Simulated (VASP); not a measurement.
**Which magnetic order does MnSb take?**

Is MnSb a ferromagnet or an antiferromagnet at this level? The start is a cell from a database of measured crystal structures.

Main program and level: VASP 6.6.1; LDA, DFT+U (Mn d 2 eV), spin-polarised from a ferromagnetic start; plane waves and PAW (Sb, Mn), in the first sound run; inputs show where later runs differ.

The database entry behind the starting cell differs from later determinations by our own check (a about 0.5 % long), so it need not match the best structure at ambient conditions.

### Step 1. The starting structure

The structure is hexagonal, space group P6_3/mmc (No. 194). The conventional cell has a = 4.150 Å, b = 4.150 Å, c = 5.780 Å, α = 90.00°, β = 90.00°, γ = 120.00°. Sb has 6 Mn at 2.80 Å nearest. Nearest to Mn lie 6 Sb at 2.80 Å and 2 Mn at 2.89 Å. Farther neighbours are not listed.

As a file:

```cif
data_structure
_symmetry_space_group_name_H-M 'P6_3/mmc'
_symmetry_Int_Tables_number 194
_cell_length_a 4.1500
_cell_length_b 4.1500
_cell_length_c 5.7800
_cell_angle_alpha 90.000
_cell_angle_beta 90.000
_cell_angle_gamma 120.000
_cell_volume 86.21
loop_
_atom_site_label
_atom_site_type_symbol
_atom_site_symmetry_multiplicity
_atom_site_Wyckoff_symbol
_atom_site_fract_x
_atom_site_fract_y
_atom_site_fract_z
_atom_site_occupancy
Sb1 Sb 2 c 0.66667 0.33333 0.75000 1
Mn1 Mn 2 a 0.00000 0.00000 0.50000 1
```

### Step 2. Relax in the ferromagnetic state

All later runs share one geometry, relaxed here from a start with parallel moments; where they turned over, the text says so.

The input, INCAR:

```
SYSTEM = MnSb
PREC = Accurate
ENCUT = 350
EDIFF = 1E-05
NELM = 120
ISMEAR = 0
SIGMA = 0.05
LREAL = .FALSE.
ALGO = Normal
GGA = CA
NBANDS = 25
ISPIN = 2
MAGMOM = 0 0 4 4
LDAU = .TRUE.
LDAUTYPE = 2
LDAUL = -1 2
LDAUU = 0 2
LDAUJ = 0 0
LDAUPRINT = 1
LASPH = .TRUE.
LMAXMIX = 4
LORBIT = 11
LWAVE = .FALSE.
LCHARG = .FALSE.
IBRION = 2
NSW = 30
ISIF = 3
EDIFFG = -0.02
POTIM = 0.4
```

The input, POSCAR:

```
MnSb
1.0
    4.1500000000      0.0000000000      0.0000000000
   -2.0750000000      3.5940054257      0.0000000000
    0.0000000000      0.0000000000      5.7800000000
Sb Mn
2 2
Direct
    0.6666666667      0.3333333333      0.7500000000
    0.3333333333      0.6666666667      0.2500000000
    0.0000000000      0.0000000000      0.5000000000
    0.0000000000      0.0000000000      0.0000000000
```

The input, KPOINTS:

```
Automatic mesh
0
Gamma
5 5 3
0 0 0
```

The projector-augmented-wave data sets are Sb and Mn (LDA family, release 64).

On the command line:

```console
> mpirun -np 1 vasp_std
```

The log of the run:

```text
[banner, memory and clock lines left out]
running    1 mpi-ranks, on    1 nodes
 distrk:  each k-point on    1 cores,    1 groups
 distr:  one band on    1 cores,    1 groups

 POSCAR found type information on POSCAR SbMn
 POSCAR found :  2 types and       4 ions
 LDA part: xc-table for (Slater(with rela. corr.)+CA(PZ))
 , standard interpolation
 POSCAR, INCAR and KPOINTS ok, starting setup
 FFT: planning ... GRIDC
 FFT: planning ... GRID_SOFT
 FFT: planning ... GRID
 WAVECAR not read
 entering main loop
       N       E                     dE             d eps       ncg     rms          rms(c)
DAV:   1     0.125657989825E+03    0.12566E+03   -0.65456E+03  1000   0.666E+02
DAV:   2    -0.198749529450E+02   -0.14553E+03   -0.13086E+03  1002   0.193E+02
DAV:   3    -0.276426477692E+02   -0.77677E+01   -0.73587E+01  1412   0.571E+01
DAV:   4    -0.278839182361E+02   -0.24127E+00   -0.24067E+00  1303   0.923E+00
DAV:   5    -0.278960183939E+02   -0.12100E-01   -0.12098E-01  1421   0.218E+00    0.135E+01
DAV:   6    -0.285151228261E+02   -0.61910E+00   -0.17479E+01  1459   0.769E+01    0.215E+01
DAV:   7    -0.261297857129E+02    0.23853E+01   -0.51325E+00  1365   0.446E+01    0.629E+00
DAV:   8    -0.262034096529E+02   -0.73624E-01   -0.50261E-01  1479   0.589E+00    0.300E+00
DAV:   9    -0.261758387216E+02    0.27571E-01   -0.60261E-02  1570   0.357E+00    0.116E+00
DAV:  10    -0.261803173667E+02   -0.44786E-02   -0.12137E-02  1502   0.124E+00    0.536E-01
DAV:  11    -0.261812560674E+02   -0.93870E-03   -0.25095E-03  1526   0.724E-01    0.156E-01
DAV:  12    -0.261813545907E+02   -0.98523E-04   -0.20874E-04  1367   0.117E-01    0.813E-02
DAV:  13    -0.261813549060E+02   -0.31536E-06   -0.44619E-05  1272   0.856E-02
   1 F= -.26181355E+02 E0= -.26179381E+02  d E =-.261814E+02  mag=     7.3339
 curvature:   0.00 expect dE= 0.000E+00 dE for cont linesearch  0.000E+00
 trial: gam= 0.00000 g(F)=  0.180E-48 g(S)=  0.252E+00 ort = 0.000E+00 (trialstep = 0.100E+01)
 search vector abs. value=  0.252E+00
 bond charge predicted
       N       E                     dE             d eps       ncg     rms          rms(c)
DAV:   1    -0.271512185250E+02   -0.96986E+00   -0.20808E+01  1157   0.682E+01    0.910E+00
DAV:   2    -0.266900276901E+02    0.46119E+00   -0.32762E+00  1363   0.382E+01    0.926E+00
DAV:   3    -0.263339620758E+02    0.35607E+00   -0.68864E-01  1377   0.189E+01    0.199E+00
DAV:   4    -0.263147609208E+02    0.19201E-01   -0.11836E-01  1395   0.195E+00    0.101E+00
DAV:   5    -0.263031103213E+02    0.11651E-01   -0.29541E-02  1572   0.271E+00    0.571E-01
DAV:   6    -0.263019918193E+02    0.11185E-02   -0.23486E-03  1601   0.682E-01    0.325E-01
DAV:   7    -0.263011418350E+02    0.84998E-03   -0.43647E-04  1520   0.146E-01    0.129E-01
DAV:   8    -0.263011435492E+02   -0.17141E-05   -0.58567E-05  1339   0.561E-02
   2 F= -.26301144E+02 E0= -.26299526E+02  d E =-.119789E+00  mag=     7.0936
[...]
3 F= -.26301621E+02 E0= -.26300060E+02  d E =-.120266E+00  mag=     7.0933
 curvature:  -0.46 expect dE=-0.133E-03 dE for cont linesearch -0.922E-04
 ZBRENT: interpolating
 opt :   0.9491  next Energy=   -26.301684 (dE=-0.120E+00)
 bond charge predicted
       N       E                     dE             d eps       ncg     rms          rms(c)
DAV:   1    -0.263019670670E+02   -0.34494E-03   -0.74708E-03  1133   0.132E+00    0.175E-01
DAV:   2    -0.263018008800E+02    0.16619E-03   -0.13662E-03  1350   0.808E-01    0.215E-01
DAV:   3    -0.263016754039E+02    0.12548E-03   -0.17272E-04  1370   0.305E-01    0.279E-02
DAV:   4    -0.263016623891E+02    0.13015E-04   -0.34735E-05  1532   0.738E-02    0.201E-02
DAV:   5    -0.263016557709E+02    0.66182E-05   -0.18062E-05   552   0.561E-02
   4 F= -.26301656E+02 E0= -.26300076E+02  d E =-.120301E+00  mag=     7.0933
 curvature:  -0.32 expect dE=-0.259E-04 dE for cont linesearch -0.453E-05
 trial: gam= 0.00788 g(F)=  0.152E-49 g(S)=  0.821E-04 ort =-0.190E-02 (trialstep = 0.990E+00)
 search vector abs. value=  0.678E-04
 reached required accuracy - stopping structural energy minimisation
```

Run time: 63 s. Hardware: 1 MPI rank of Intel Xeon Platinum 8488C (Sapphire Rapids), shared host; peak memory 0.17 GiB.

The logs omit lines about the potential files and the build; timing stands in the text.

Parts of OUTCAR (step 2):

```text
ion  position               nearest neighbor table
   1  0.667  0.333  0.750-   3 2.80   4 2.80   3 2.80   4 2.80   3 2.80   4 2.80   2 3.75   2 3.75
                             2 3.75   2 3.75   2 3.75   2 3.75
   2  0.333  0.667  0.250-   3 2.80   4 2.80   3 2.80   4 2.80   3 2.80   4 2.80   1 3.75   1 3.75
                             1 3.75   1 3.75   1 3.75   1 3.75
   3  0.000  0.000  0.500-   1 2.80   2 2.80   2 2.80   1 2.80   1 2.80   2 2.80   4 2.89   4 2.89

  LATTYP: Found a hexagonal cell.
 ALAT       =     4.1500000000
 C/A-ratio  =     1.3927710843

 Subroutine GETGRP returns: Found 24 space group operations
 (whereof 12 operations were pure point group operations)

The static configuration has the point symmetry D_3d.
 The point group associated with its full space group is D_6h.

 Found     10 irreducible k-points:

   k-points           NKPTS =     10   k-points in BZ     NKDIM =     10   number of bands    NBANDS=     25

   dimension x,y,z NGX =    28 NGY =   28 NGZ =   36
   dimension x,y,z NGXF=    56 NGYF=   56 NGZF=   72

   ENCUT  =  350.0 eV  25.72 Ry    5.07 a.u.   6.33  6.33  8.82*2*pi/ulx,y,z

   NELECT =      24.0000    total number of electrons

 k-points in reciprocal lattice and weights: Automatic mesh
   0.00000000  0.00000000  0.00000000       0.013
   0.20000000  0.00000000  0.00000000       0.080
   0.40000000  0.00000000  0.00000000       0.080
   0.20000000  0.20000000  0.00000000       0.080
   0.40000000  0.20000000  0.00000000       0.080
   0.00000000  0.00000000  0.33333333       0.027
   0.20000000  0.00000000  0.33333333       0.160
   0.40000000  0.00000000  0.33333333       0.160
   0.20000000  0.20000000  0.33333333       0.160
   0.40000000  0.20000000  0.33333333       0.160

atom =   3  type =  2  l = 2

 onsite density matrix

spin component  1

  0.8684  0.0000  0.0000 -0.0305 -0.0000
  0.0000  0.8515  0.0000  0.0000 -0.0305
  0.0000  0.0000  0.8746  0.0000 -0.0000
 -0.0305  0.0000  0.0000  0.8515 -0.0000
 -0.0000 -0.0305 -0.0000 -0.0000  0.8684

spin component  2

  0.1236 -0.0000 -0.0000  0.0717  0.0000
 -0.0000  0.1559 -0.0000 -0.0000  0.0717
 -0.0000 -0.0000  0.2086 -0.0000 -0.0000
  0.0717 -0.0000 -0.0000  0.1559 -0.0000
  0.0000  0.0717 -0.0000 -0.0000  0.1236

 occupancies and eigenvectors

  o =  0.0662  v =  0.0000  0.0000  0.0000  0.0000  0.0000  0.0002  0.6246 -0.0000 -0.0002 -0.7809      0.0000  0.0000  0.0000  0.0000  0.0000  0.0000  0.0000  0.0000  0.0000  0.0000
  o =  0.0662  v =  0.0000  0.0000  0.0000  0.0000  0.0000  0.7809 -0.0002  0.0000 -0.6246  0.0002      0.0000  0.0000  0.0000  0.0000  0.0000  0.0000  0.0000  0.0000  0.0000  0.0000
  o =  0.2086  v =  0.0000  0.0000  0.0000  0.0000  0.0000  0.0000  0.0000  1.0000  0.0000  0.0000      0.0000  0.0000  0.0000  0.0000  0.0000  0.0000  0.0000  0.0000  0.0000  0.0000
  o =  0.2132  v =  0.0000  0.0000  0.0000  0.0000  0.0000  0.0000  0.7809 -0.0000 -0.0000  0.6246      0.0000  0.0000  0.0000  0.0000  0.0000  0.0000  0.0000  0.0000  0.0000  0.0000
  o =  0.2132  v =  0.0000  0.0000  0.0000  0.0000  0.0000  0.6246 -0.0000 -0.0000  0.7809  0.0000      0.0000  0.0000  0.0000  0.0000  0.0000  0.0000  0.0000  0.0000  0.0000  0.0000
  o =  0.8283  v =  0.0000  0.7957  0.0000  0.0000  0.6056  0.0000  0.0000  0.0000  0.0000  0.0000      0.0000  0.0000  0.0000  0.0000  0.0000  0.0000  0.0000  0.0000  0.0000  0.0000
  o =  0.8283  v =  0.6056 -0.0000 -0.0000  0.7957 -0.0000  0.0000  0.0000  0.0000  0.0000  0.0000      0.0000  0.0000  0.0000  0.0000  0.0000  0.0000  0.0000  0.0000  0.0000  0.0000
  o =  0.8746  v = -0.0000  0.0000 -1.0000 -0.0000 -0.0000  0.0000  0.0000  0.0000  0.0000  0.0000      0.0000  0.0000  0.0000  0.0000  0.0000  0.0000  0.0000  0.0000  0.0000  0.0000
  o =  0.8916  v = -0.0000  0.6056  0.0000  0.0000 -0.7957  0.0000  0.0000  0.0000  0.0000  0.0000      0.0000  0.0000  0.0000  0.0000  0.0000  0.0000  0.0000  0.0000  0.0000  0.0000
  o =  0.8916  v =  0.7957  0.0000  0.0000 -0.6056 -0.0000  0.0000  0.0000  0.0000  0.0000  0.0000      0.0000  0.0000  0.0000  0.0000  0.0000  0.0000  0.0000  0.0000  0.0000  0.0000

atom =   4  type =  2  l = 2

 onsite density matrix

spin component  1

  0.8684  0.0000 -0.0000  0.0305 -0.0000
  0.0000  0.8515 -0.0000  0.0000  0.0305
 -0.0000 -0.0000  0.8746 -0.0000 -0.0000
  0.0305  0.0000 -0.0000  0.8515  0.0000
 -0.0000  0.0305 -0.0000  0.0000  0.8684

spin component  2

  0.1236 -0.0000 -0.0000 -0.0717  0.0000
 -0.0000  0.1559  0.0000 -0.0000 -0.0717
 -0.0000  0.0000  0.2086 -0.0000 -0.0000
 -0.0717 -0.0000 -0.0000  0.1559  0.0000
  0.0000 -0.0717 -0.0000  0.0000  0.1236

 occupancies and eigenvectors

  o =  0.0662  v =  0.0000  0.0000  0.0000  0.0000  0.0000 -0.0001 -0.6246 -0.0000 -0.0001 -0.7809      0.0000  0.0000  0.0000  0.0000  0.0000  0.0000  0.0000  0.0000  0.0000  0.0000
  o =  0.0662  v =  0.0000  0.0000  0.0000  0.0000  0.0000  0.7809 -0.0001 -0.0000  0.6246 -0.0001      0.0000  0.0000  0.0000  0.0000  0.0000  0.0000  0.0000  0.0000  0.0000  0.0000
  o =  0.2086  v =  0.0000  0.0000  0.0000  0.0000  0.0000  0.0000 -0.0000  1.0000 -0.0000  0.0000      0.0000  0.0000  0.0000  0.0000  0.0000  0.0000  0.0000  0.0000  0.0000  0.0000
  o =  0.2132  v =  0.0000  0.0000  0.0000  0.0000  0.0000  0.0000  0.7809  0.0000 -0.0000 -0.6246      0.0000  0.0000  0.0000  0.0000  0.0000  0.0000  0.0000  0.0000  0.0000  0.0000
  o =  0.2132  v =  0.0000  0.0000  0.0000  0.0000  0.0000 -0.6246  0.0000  0.0000  0.7809 -0.0000      0.0000  0.0000  0.0000  0.0000  0.0000  0.0000  0.0000  0.0000  0.0000  0.0000
  o =  0.8283  v =  0.0000 -0.7957  0.0000  0.0000  0.6056  0.0000  0.0000  0.0000  0.0000  0.0000      0.0000  0.0000  0.0000  0.0000  0.0000  0.0000  0.0000  0.0000  0.0000  0.0000
  o =  0.8283  v = -0.6056  0.0000 -0.0000  0.7957 -0.0000  0.0000  0.0000  0.0000  0.0000  0.0000      0.0000  0.0000  0.0000  0.0000  0.0000  0.0000  0.0000  0.0000  0.0000  0.0000
  o =  0.8746  v =  0.0000  0.0000  1.0000  0.0000  0.0000  0.0000  0.0000  0.0000  0.0000  0.0000      0.0000  0.0000  0.0000  0.0000  0.0000  0.0000  0.0000  0.0000  0.0000  0.0000
  o =  0.8916  v =  0.0000  0.6056 -0.0000  0.0000  0.7957  0.0000  0.0000  0.0000  0.0000  0.0000      0.0000  0.0000  0.0000  0.0000  0.0000  0.0000  0.0000  0.0000  0.0000  0.0000
  o =  0.8916  v = -0.7957 -0.0000  0.0000 -0.6056  0.0000  0.0000  0.0000  0.0000  0.0000  0.0000      0.0000  0.0000  0.0000  0.0000  0.0000  0.0000  0.0000  0.0000  0.0000  0.0000

 average (electrostatic) potential at core
       1 -85.7115       2 -85.7115       3 -42.7260       4 -42.7260

 E-fermi :   7.6265

 spin component 1
 k-point     1 :       0.0000    0.0000    0.0000
  band No.  band energies     occupation
    ...
      9       4.2555      1.00000
     10       4.2555      1.00000
     11       5.0323      1.00000
     12       5.0323      1.00000
     13       6.5189      1.00000
     14       8.1832      0.00000
     15       8.1832      0.00000
     16       9.9023      0.00000
     17       9.9023      0.00000
     18      10.4675      0.00000
    ...

 k-point     2 :       0.2000    0.0000    0.0000
  band No.  band energies     occupation
    ...
     11       4.9680      1.00000
     12       5.0307      1.00000
     13       5.9047      1.00000
     14       6.3897      1.00000
     15       6.9992      1.00000
     16       8.3759      0.00000
     17      10.0339      0.00000
     18      10.4887      0.00000
     19      11.8226      0.00000
     20      13.2505      0.00000
    ...

 k-point     3 :       0.4000    0.0000    0.0000
  band No.  band energies     occupation
    ...
     12       4.8952      1.00000
     13       5.0275      1.00000
     14       5.5513      1.00000
     15       5.6568      1.00000
     16       6.7565      1.00000
     17       8.4169      0.00000
     18      10.7880      0.00000
     19      11.1502      0.00000
     20      12.3867      0.00000
     21      12.7219      0.00000
    ...

 k-point     4 :       0.2000    0.2000    0.0000
  band No.  band energies     occupation
    ...
     11       4.6542      1.00000
     12       4.9200      1.00000
     13       5.0178      1.00000
     14       5.4709      1.00000
     15       6.1354      1.00000
     16       8.6034      0.00000
     17       8.6095      0.00000
     18       8.8668      0.00000
     19      11.0312      0.00000
     20      13.1184      0.00000
    ...

 k-point     5 :       0.4000    0.2000    0.0000
  band No.  band energies     occupation
    ...
     12       4.9433      1.00000
     13       4.9546      1.00000
     14       5.0900      1.00000
     15       5.6770      1.00000
     16       7.1825      1.00000
     17       7.6283      0.47963
     18       8.5867      0.00000
     19      10.3319      0.00000
     20      12.7840      0.00000
     21      15.0311      0.00000
    ...

 k-point     6 :       0.0000    0.0000    0.3333
  band No.  band energies     occupation
    ...
      9       4.1023      1.00000
     10       4.1023      1.00000
     11       4.5985      1.00000
     12       4.5985      1.00000
     13       6.3831      1.00000
     14       8.2879      0.00000
     15       8.8899      0.00000
     16       8.8899      0.00000
     17       9.7197      0.00000
     18       9.7197      0.00000
    ...

  Total        0.0549678      0.0549678     -0.0496709     -0.0000000      0.0000000      0.0000000
  in kB        1.1088791      1.1088791     -1.0020229     -0.0000000      0.0000000      0.0000000
  external PRESSURE =       0.4052451 kB  Pullay stress =       0.0000000 kB

  energy-cutoff  :      350.00
  volume of cell :       79.42
      direct lattice vectors                 reciprocal lattice vectors
     4.034555788  0.000000000  0.000000000     0.247858761  0.143101323  0.000000000
    -2.017277894  3.494027806  0.000000000    -0.000000000  0.286202645  0.000000000
     0.000000000  0.000000000  5.633946412     0.000000000  0.000000000  0.177495476

 POSITION                                       TOTAL-FORCE (eV/Angst)
 -----------------------------------------------------------------------------------
      2.01728      1.16468      4.22546        -0.000000     -0.000000      0.000000
     -0.00000      2.32935      1.40849        -0.000000     -0.000000      0.000000
      4.03456      0.00000      2.81697         0.000000      0.000000      0.000000
      4.03456      0.00000      0.00000         0.000000      0.000000      0.000000
 -----------------------------------------------------------------------------------
    total drift:                               -0.000000      0.000000      0.000000

  FREE ENERGIE OF THE ION-ELECTRON SYSTEM (eV)
  ---------------------------------------------------
  free  energy   TOTEN  =       -26.3016557709 eV

  energy  without entropy=      -26.2984969731  energy(sigma->0) =      -26.30007637

 reached required accuracy - stopping structural energy minimisation

 total charge
# of ion       s       p       d       tot
------------------------------------------
    1        1.153   1.329   0.050   2.531
    2        1.153   1.329   0.050   2.531
    3        0.302   0.306   5.058   5.666
    4        0.302   0.306   5.058   5.666
--------------------------------------------------
tot          2.909   3.268  10.217  16.394

 magnetization (x)
# of ion       s       p       d       tot
------------------------------------------
    1        0.015  -0.147   0.007  -0.125
    2        0.015  -0.147   0.007  -0.125
    3        0.030   0.024   3.540   3.594
    4        0.030   0.024   3.540   3.594
--------------------------------------------------
tot          0.089  -0.245   7.092   6.937

[... 6 further parts left out ...]
```

CONTCAR:

```
MnSb
   1.00000000000000
     4.0345557884671601    0.0000000000000000    0.0000000000000000
    -2.0172778942335801    3.4940278057931486    0.0000000000000000
     0.0000000000000000    0.0000000000000000    5.6339464124778047
  Sb              Mn
     2     2
Direct
     0.6666666667000030    0.3333333332999970    0.7500000000000000
     0.3333333332999970    0.6666666667000030    0.2500000000000000
     1.0000000000000000    0.0000000000000000    0.5000000000000000
     1.0000000000000000    0.0000000000000000    0.0000000000000000
```

The magnetic state follows from one typed start and may not be the lowest. The k-mesh is coarse for a metal. A U on the itinerant d states of such a compound is hard to justify; it moves the bands at the Fermi level and favours large moments. The data set Mn keeps the semicore shell frozen, which is cheaper and a little less accurate. The run keeps the 24 symmetry operations of its start, so it cannot find a distortion of lower symmetry.

The steps of the relaxation:

```
step  energy less that of the first step (eV)  largest force (eV/Å)  pressure (GPa)  volume (Å³)
   1                                   0.0000                0.0000           -5.47        86.21
   2                                  -0.1198                0.0000            0.48        79.07
   3                                  -0.1203                0.0000           -0.17        79.55
   4                                  -0.1203                0.0000            0.04        79.42
```

```
conventional cell, symmetrised  before  after  change
                         a (Å)   4.150  4.035  -2.8 %
                         b (Å)   4.150  4.035  -2.8 %
                         c (Å)   5.780  5.634  -2.5 %
              volume (Å³/atom)   21.55  19.86  -7.9 %
```

The relaxed structure:

```xyz
4
Lattice="4.0346 0.0000 0.0000 -2.0173 3.4940 0.0000 0.0000 0.0000 5.6339" Properties=species:S:1:pos:R:3 pbc="T T T"
Sb    2.0173    1.1647    4.2255
Sb    0.0000    2.3294    1.4085
Mn    0.0000    0.0000    2.8170
Mn    0.0000    0.0000    0.0000
```

Numbers from this step:

- electronic cycles: 32
- electrons: 24
- free energy (TOTEN): -26.30 eV
- energy at zero smearing: -26.30 eV
- Fermi energy: 7.627 eV
- moment of the cell, from the last line of the log: 7.093 μB
- labelled metallic, from the levels on this mesh: yes

Spin moment in the PAW sphere by atom:

```
atom  spin moment in the PAW sphere (μB)
 Sb1                               -0.12
 Sb2                               -0.12
 Mn3                                3.59
 Mn4                                3.59
```

The run ended after 4 ionic steps, 0.120 eV below its first step, once forces and stress met EDIFFG = -0.02.

(Continued in part 2 of 5.)

[Lines on the potential files, build, host, timing and source positions are cut from VASP's logs without a mark.]

[Logs are printed without paths, hosts, clocks, repeated set-up lines and the standing remarks that a program may print on its own settings, such as how far it seeks lower states.]

[Hosts, paths, dates, database ids (printed as entryN), source tags and the programs' standing remarks are cut or masked in the printed files.]

[In band tables of VASP the shares of atoms and orbitals are scaled to a sum of 1 inside the atoms' spheres.]

[Runs that stopped without an error message from VASP are left out.]
